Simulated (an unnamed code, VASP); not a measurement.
BeF2: VASP beside the unnamed code

Contents of INCAR:

```
SYSTEM = BeF2
PREC = Accurate ; ENCUT = 520
EDIFF = 1E-6 ; ISMEAR = 0
SIGMA = 0.1 ; LREAL = .False.
LASPH = .True. ; NELM = 100
ALGO = Fast ; ISIF = 2
LWAVE = .False. ; LCHARG = .False.
GGA = PE ; NBANDS = 25
```

File KPOINTS:

```
regular mesh
0
Gamma
  10 10 10
  0 0 0
```

POSCAR

```
BeF2
1.0
    0.0000000000      3.1438695791      3.1438695791
    3.1438695791      0.0000000000      3.1438695791
    3.1438695791      3.1438695791      0.0000000000
Be F
2 4
Direct
    0.7500000000      0.7500000000      0.7500000000
    0.5000000000      0.5000000000      0.5000000000
    0.1250000000      0.1250000000      0.1250000000
    0.6250000000      0.1250000000      0.1250000000
    0.1250000000      0.6250000000      0.1250000000
    0.1250000000      0.1250000000      0.6250000000
```

Input for the unnamed code:

```yaml
crystal:
  lattice:
    - [0.0, 3.1438695791, 3.1438695791]
    - [3.1438695791, 0.0, 3.1438695791]
    - [3.1438695791, 3.1438695791, 0.0]
  atoms:
    - { symbol: Be, position: [0.75, 0.75, 0.75] }
    - { symbol: Be, position: [0.5, 0.5, 0.5] }
    - { symbol: F, position: [0.125, 0.125, 0.125] }
    - { symbol: F, position: [0.625, 0.125, 0.125] }
    - { symbol: F, position: [0.125, 0.625, 0.125] }
    - { symbol: F, position: [0.125, 0.125, 0.625] }
kpoints:
  mp_grid: { grid: [10, 10, 10] }
hamiltonian:
  xc: pbe
scf:
  occupations: { method: gaussian, width: 0.1 }
output:
  forces: true
  eigenvalues: true
  stress: true
accuracy: medium
```

The cell was built by a generator and needn't be a form met in nature.

Alike in both runs: task single point; functional PBE; k mesh 10 × 10 × 10; occupations gaussian, width 0.1 eV; no spin polarisation.

|  | VASP | unnamed code |
| --- | --- | --- |
| version | VASP 6.6.1 | unnamed code |
| potentials or method | VASP PAW PBE potentials, release 64 (Be, F) | scalar-relativistic, plane waves, PAW |
| plane-wave cutoff (eV) | 520 | 420 |
| valence electrons in the cell | 32 | 32 |

The unnamed code gave:

| Item | Value |
| --- | --- |
| gap on the k mesh at the Fermi level (eV) | none |
| pressure (GPa) | 0.0 |

Task: What did VASP give for the same quantities?

Result: gap on the k mesh at the Fermi level (eV): none; pressure (GPa): -0.4.

A gap of «none» marks a metal or a gap that the smearing closes. With one functional, cell and mesh, what is left measures potentials, basis and numerics.

How long it took:

- unnamed code: 3.8 s of wall time on 1 thread of an Arm Neoverse V1, started by `dft run input.yaml --threads 1 --pin off --max-ram 2048MiB --backend cpu --events-out ev --progress --plain --runs-dir out`.

Each run was timed once on a host shared with other jobs, which can slow it. A time includes anything else that the run computed. The unnamed code was a development build.
